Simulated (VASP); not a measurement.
# Hf8ClO16 (a cell with a defect) in VASP: further runs, part 2 of 2

VASP 6.6.1. The steps go on from the part before.

## (4) Single point, PBE, collinear spin

File INCAR:

```
ALGO     = Normal         # electronic algorithm
EDIFF    = 1E-6           # SCF threshold, eV
ENCUT    = 520            # plane-wave cutoff, eV
GGA      = PE             # functional
GGA_COMPAT= F            
ISIF     = 2              # what is computed and relaxed
ISMEAR   = 0              # smearing method
ISPIN    = 2              # spin polarisation
LASPH    = T              # aspherical terms in the spheres
LCHARG   = F              # write CHGCAR
LMAXMIX  = 4              # l up to which the mixer works
LORBIT   = 11             # projections on sites
LREAL    = F              # projectors in reciprocal space
LWAVE    = F              # write WAVECAR
MAGMOM   = 0 0 0 0 0 0 0 0 0 0.01 0 0 0.03 0 0 0.01 0.04 0 0.09 0 0.58 0.01 0 0.02 0.2 # initial moments
NBANDS   = 114            # bands
NELM     = 200            # most SCF steps
NUPDOWN  = 1.0            # fixed moment
PREC     = Accurate       # precision mode
SIGMA    = 0.01           # smearing width, eV
```

File KPOINTS:

```
Automatic mesh
0
Gamma
  1 1 1
  0.25 0.25 0.25
```

File POSCAR:

```
Hf8ClO16
1.0
   -0.8929106200      5.2124939800      5.2775973300
    4.2687115500      0.0000000000      5.2725637200
    5.1616221700      5.2124939800     -0.0050336100
Hf O Cl
8 16 1
Direct
    0.4442888647      0.2785433274     -0.0047431780
    0.9369301076      0.7662941735      0.5271827963
   -0.0072149780      0.7859127680      0.9544695381
    0.5337349594      0.2757902579      0.4345231206
    0.0634378099      0.2187308732      0.4935515734
    0.5512384818      0.7473871432      0.9765071156
    0.5100298164      0.7229436245      0.5345573683
    0.9786858138      0.2330360456      0.0486850240
    0.1355513188      0.8423184704      0.6066091613
    0.6376484361      0.3526689466      0.0911579954
    0.1049625174      0.4198753630      0.1256310191
    0.6074407566      0.9216728463      0.6284495276
    0.3756470320      0.6621727205      0.8654750479
    0.8723489137      0.1537461639      0.3904236547
    0.3915805364      0.0951559675      0.3540524937
    0.8850559912      0.5947051150      0.8611793281
    0.2991029744      0.0503469226      0.0207638586
    0.8197308105      0.5288813199      0.5397058988
    0.0308658443      0.1126886341      0.8123915878
    0.6014830430      0.6178284461      0.2782117942
    0.1931745624      0.3868312833      0.5781091526
    0.6916400926      0.9846031625      0.9331651030
    0.4850841140      0.3847883167      0.6736329047
    0.8928245767      0.9125650884      0.2027994219
    0.2486646044      0.6333810198      0.2599356925
```

Potentials or basis: VASP PAW PBE potentials, release 64 (Hf_pv, O, Cl).

Launch:

```
$ cat potpaw_PBE.64/Hf_pv/POTCAR potpaw_PBE.64/O/POTCAR potpaw_PBE.64/Cl/POTCAR > POTCAR
$ mpirun -np 1 vasp_std > vasp.out
```

OUTCAR:

```text
EDIFF = 1E-6
   ENCUT = 520
   GGA = PE
   ISIF = 2
   ISMEAR = 0
   ISPIN = 2
   LASPH = T
   LORBIT = 11
   LREAL = F
   NELM = 200
   NUPDOWN = 1.0
   PREC = Accurate

 ion  position               nearest neighbor table
   1  0.444  0.279  0.995-  22 2.05  23 2.07  10 2.16  11 2.19  17 2.19  13 2.21  15 2.31  25 3.19
                             6 3.36   7 3.43   8 3.48   3 3.50   4 3.54   6 3.56   5 3.58   3 3.87
   2  0.937  0.766  0.527-  12 2.11  18 2.12   9 2.12  16 2.15  24 2.24  14 2.24  21 2.34  25 2.43
                             7 3.32   4 3.35   6 3.37   3 3.39   5 3.47   5 3.50   8 3.56
   3  0.993  0.786  0.954-  22 2.03  24 2.07  19 2.10  11 2.14  16 2.24   9 2.25  13 2.45  25 3.06
                             8 3.34   6 3.36   2 3.39   5 3.40   1 3.50   8 3.55   7 3.80   1 3.87
   4  0.534  0.276  0.435-  23 2.03  12 2.11  14 2.18  21 2.20  10 2.20  20 2.29  15 2.32  25 2.58
                             7 3.34   8 3.35   2 3.35   6 3.47   1 3.54   5 3.55   7 3.57
   5  0.063  0.219  0.494-  19 2.06  18 2.09  15 2.12  14 2.14   9 2.17  21 2.19  11 2.39  25 3.20
                             3 3.40   7 3.44   2 3.47   2 3.50   8 3.52   4 3.55   1 3.58
   6  0.551  0.747  0.977-  17 2.07  20 2.11  16 2.14  22 2.16  13 2.18  12 2.24  10 2.26  25 2.53
                             1 3.36   3 3.36   2 3.37   8 3.44   7 3.46   4 3.47   1 3.56
   7  0.510  0.723  0.535-  20 2.04  18 2.06  23 2.13  13 2.14  15 2.19  12 2.23   9 2.40   2 3.32
                             4 3.34   1 3.43   5 3.44   6 3.46   4 3.57   3 3.80
   8  0.979  0.233  0.049-  19 2.05  17 2.08  16 2.14  14 2.19  10 2.20  24 2.23  11 2.24   3 3.34
                             4 3.35   6 3.44   1 3.48   5 3.52   3 3.55   2 3.56
[... 697 lines left out ...]

 POSITION                                       TOTAL-FORCE (eV/Angst)
 -----------------------------------------------------------------------------------
      5.92945      7.50362      3.80841        -0.057464     -0.103306      0.045684
      5.15561      7.63168      8.98242        -0.015189     -0.100467     -0.126737
      7.39498     10.15005      9.37849         0.116669     -0.030947      0.051569
      2.94354      5.04704      4.26877        -0.083330     -0.073109      0.138462
      3.42458      2.90330      1.48559        -0.035964      0.080098     -0.077231
      7.73853      7.96336      6.84495         0.067464      0.069839      0.070868
[... 17 lines left out ...]
      4.14504      5.71093      9.52251        -0.079163      0.137815      0.074850
      3.82338      2.65108      4.65059        -0.026404      0.096623     -0.030205
 -----------------------------------------------------------------------------------
    total drift:                                0.000893     -0.000313      0.000504

  FREE ENERGIE OF THE ION-ELECTRON SYSTEM (eV)
  ---------------------------------------------------
  free  energy   TOTEN  =      -241.1255863512 eV

  energy  without entropy=     -241.1255863512  energy(sigma->0) =     -241.12558635

 total charge

# of ion       s       p       d       tot
------------------------------------------
    1        0.306   6.580   1.425   8.311
    2        0.304   6.608   1.480   8.391
    3        0.310   6.579   1.466   8.355
    4        0.302   6.584   1.442   8.328
    5        0.310   6.592   1.448   8.350
    6        0.309   6.613   1.491   8.413
[... 17 lines left out ...]
   24        1.564   3.498   0.000   5.062
   25        1.630   3.589   0.000   5.219
--------------------------------------------------
tot         29.088 112.710  11.649 153.447

 magnetization (x)

# of ion       s       p       d       tot
------------------------------------------
    1        0.000   0.001   0.000   0.001
    2       -0.000  -0.001   0.002   0.001
    3        0.001   0.004   0.004   0.008
    4       -0.001  -0.001  -0.001  -0.003
    5       -0.001  -0.003  -0.009  -0.013
    6        0.000   0.003   0.007   0.010
[... 17 lines left out ...]
   24        0.000   0.016   0.000   0.016
   25        0.007   0.181   0.000   0.187
--------------------------------------------------
tot          0.019   0.835   0.002   0.855
```

OSZICAR:

```text
N       E                     dE             d eps       ncg     rms          rms(c)
DAV:   1     0.123396435982E+04    0.12340E+04   -0.10292E+05   912   0.160E+03
DAV:   2    -0.190952860499E+03   -0.14249E+04   -0.13741E+04  1088   0.420E+02
DAV:   3    -0.282848345120E+03   -0.91895E+02   -0.91285E+02  1064   0.953E+01
DAV:   4    -0.284512189293E+03   -0.16638E+01   -0.16588E+01  1112   0.135E+01
DAV:   5    -0.284544178723E+03   -0.31989E-01   -0.31960E-01  1080   0.174E+00    0.148E+02
DAV:   6    -0.241760482676E+03    0.42784E+02   -0.23011E+02   960   0.434E+01    0.123E+02
DAV:   7    -0.241174476456E+03    0.58601E+00   -0.14509E+01  1088   0.134E+01    0.713E+01
DAV:   8    -0.241258863032E+03   -0.84387E-01   -0.23680E+00  1016   0.530E+00    0.146E+01
DAV:   9    -0.241127016976E+03    0.13185E+00   -0.76759E-01  1048   0.339E+00    0.439E+00
DAV:  10    -0.241130898938E+03   -0.38820E-02   -0.15576E-01  1056   0.115E+00    0.224E+00
DAV:  11    -0.241124644097E+03    0.62548E-02   -0.44264E-02  1064   0.827E-01    0.619E-01
DAV:  12    -0.241125319160E+03   -0.67506E-03   -0.75243E-03  1088   0.301E-01    0.360E-01
DAV:  13    -0.241125528593E+03   -0.20943E-03   -0.17971E-03  1056   0.133E-01    0.131E-01
DAV:  14    -0.241125564296E+03   -0.35703E-04   -0.34121E-04  1232   0.733E-02    0.628E-02
DAV:  15    -0.241125582606E+03   -0.18310E-04   -0.84564E-05  1064   0.291E-02    0.369E-02
DAV:  16    -0.241125586315E+03   -0.37093E-05   -0.21272E-05  1024   0.154E-02    0.279E-02
DAV:  17    -0.241125586351E+03   -0.35738E-07   -0.49339E-06   936   0.776E-03
   1 F= -.24112559E+03 E0= -.24112559E+03  d E =-.329713E-27  mag=     1.0000
```

stdout:

```text
POSCAR found type information on POSCAR HfO Cl
 POSCAR found :  3 types and      25 ions
 scaLAPACK will be used
 -----------------------------------------------------------------------------
|                                                                             |
|                                                                             |
|     You have a (more or less) 'large supercell' and for larger cells it     |
|     might be more efficient to use real-space projection operators.         |
|     Therefore, try LREAL= Auto in the INCAR file.                           |
|     Mind: For very accurate calculation, you might also keep the            |
|     reciprocal projection scheme (i.e. LREAL=.FALSE.).                      |
|                                                                             |
 -----------------------------------------------------------------------------

 LDA part: xc-table for (Slater+PW92), standard interpolation
 POSCAR, INCAR and KPOINTS ok, starting setup
 FFT: planning ... GRIDC
 FFT: planning ... GRID_SOFT
 FFT: planning ... GRID
 WAVECAR not read
 entering main loop
```

It took 3.4 min on 1 thread of Intel Xeon Platinum 8488C (Sapphire Rapids), shared host; peak memory 0.55 GiB.

Results:

| Property | Result |
| --- | --- |
| Free energy | -241.1256 eV |
| Pressure | 2.8 GPa |
| Largest force | 0.243 eV/Å |
| Net moment | 1.00 μB per cell |
| Site moments | Hf +0.00, +0.01, -0.00, -0.01 (each value once); O -0.00, +0.00, +0.03, +0.01, +0.08, +0.49, +0.02 (each value once); Cl +0.19 μB |
| Valence electrons inside the program's atomic spheres | Hf 8.31, 8.39, 8.36, 8.33, 8.35, 8.41 (each value once); O 5.08, 5.10, 5.11, 5.12, 5.09, 4.97, 5.06 (each value once); Cl 5.22 |

Forces on the atoms (eV/Å):
```
Hf  -0.057 -0.103  0.046
Hf  -0.015 -0.100 -0.127
Hf   0.117 -0.031  0.052
Hf  -0.083 -0.073  0.138
Hf  -0.036  0.080 -0.077
Hf   0.067  0.070  0.071
Hf  -0.123  0.050 -0.077
Hf   0.044 -0.003 -0.155
O    0.047 -0.062 -0.014
O    0.033  0.062 -0.056
O   -0.056 -0.009 -0.002
O   -0.116  0.015  0.043
O   -0.057  0.039  0.024
O    0.034  0.016 -0.022
O    0.071  0.028 -0.023
O    0.059 -0.019 -0.003
O   -0.004  0.084  0.100
O    0.038  0.009  0.158
O    0.008 -0.087  0.057
O    0.174 -0.166 -0.031
O   -0.005 -0.088 -0.028
O   -0.035 -0.047 -0.088
O   -0.001  0.101 -0.032
O   -0.079  0.138  0.075
Cl  -0.026  0.097 -0.030
```

Stress tensor (GPa, compression positive):
```
 1.81 -0.97 -0.50
-0.97  5.61  1.53
-0.50  1.53  0.92
```

Caveat: the k points lie up to 1.11 Å⁻¹ apart; the total moment is fixed, so each spin has its own Fermi level.
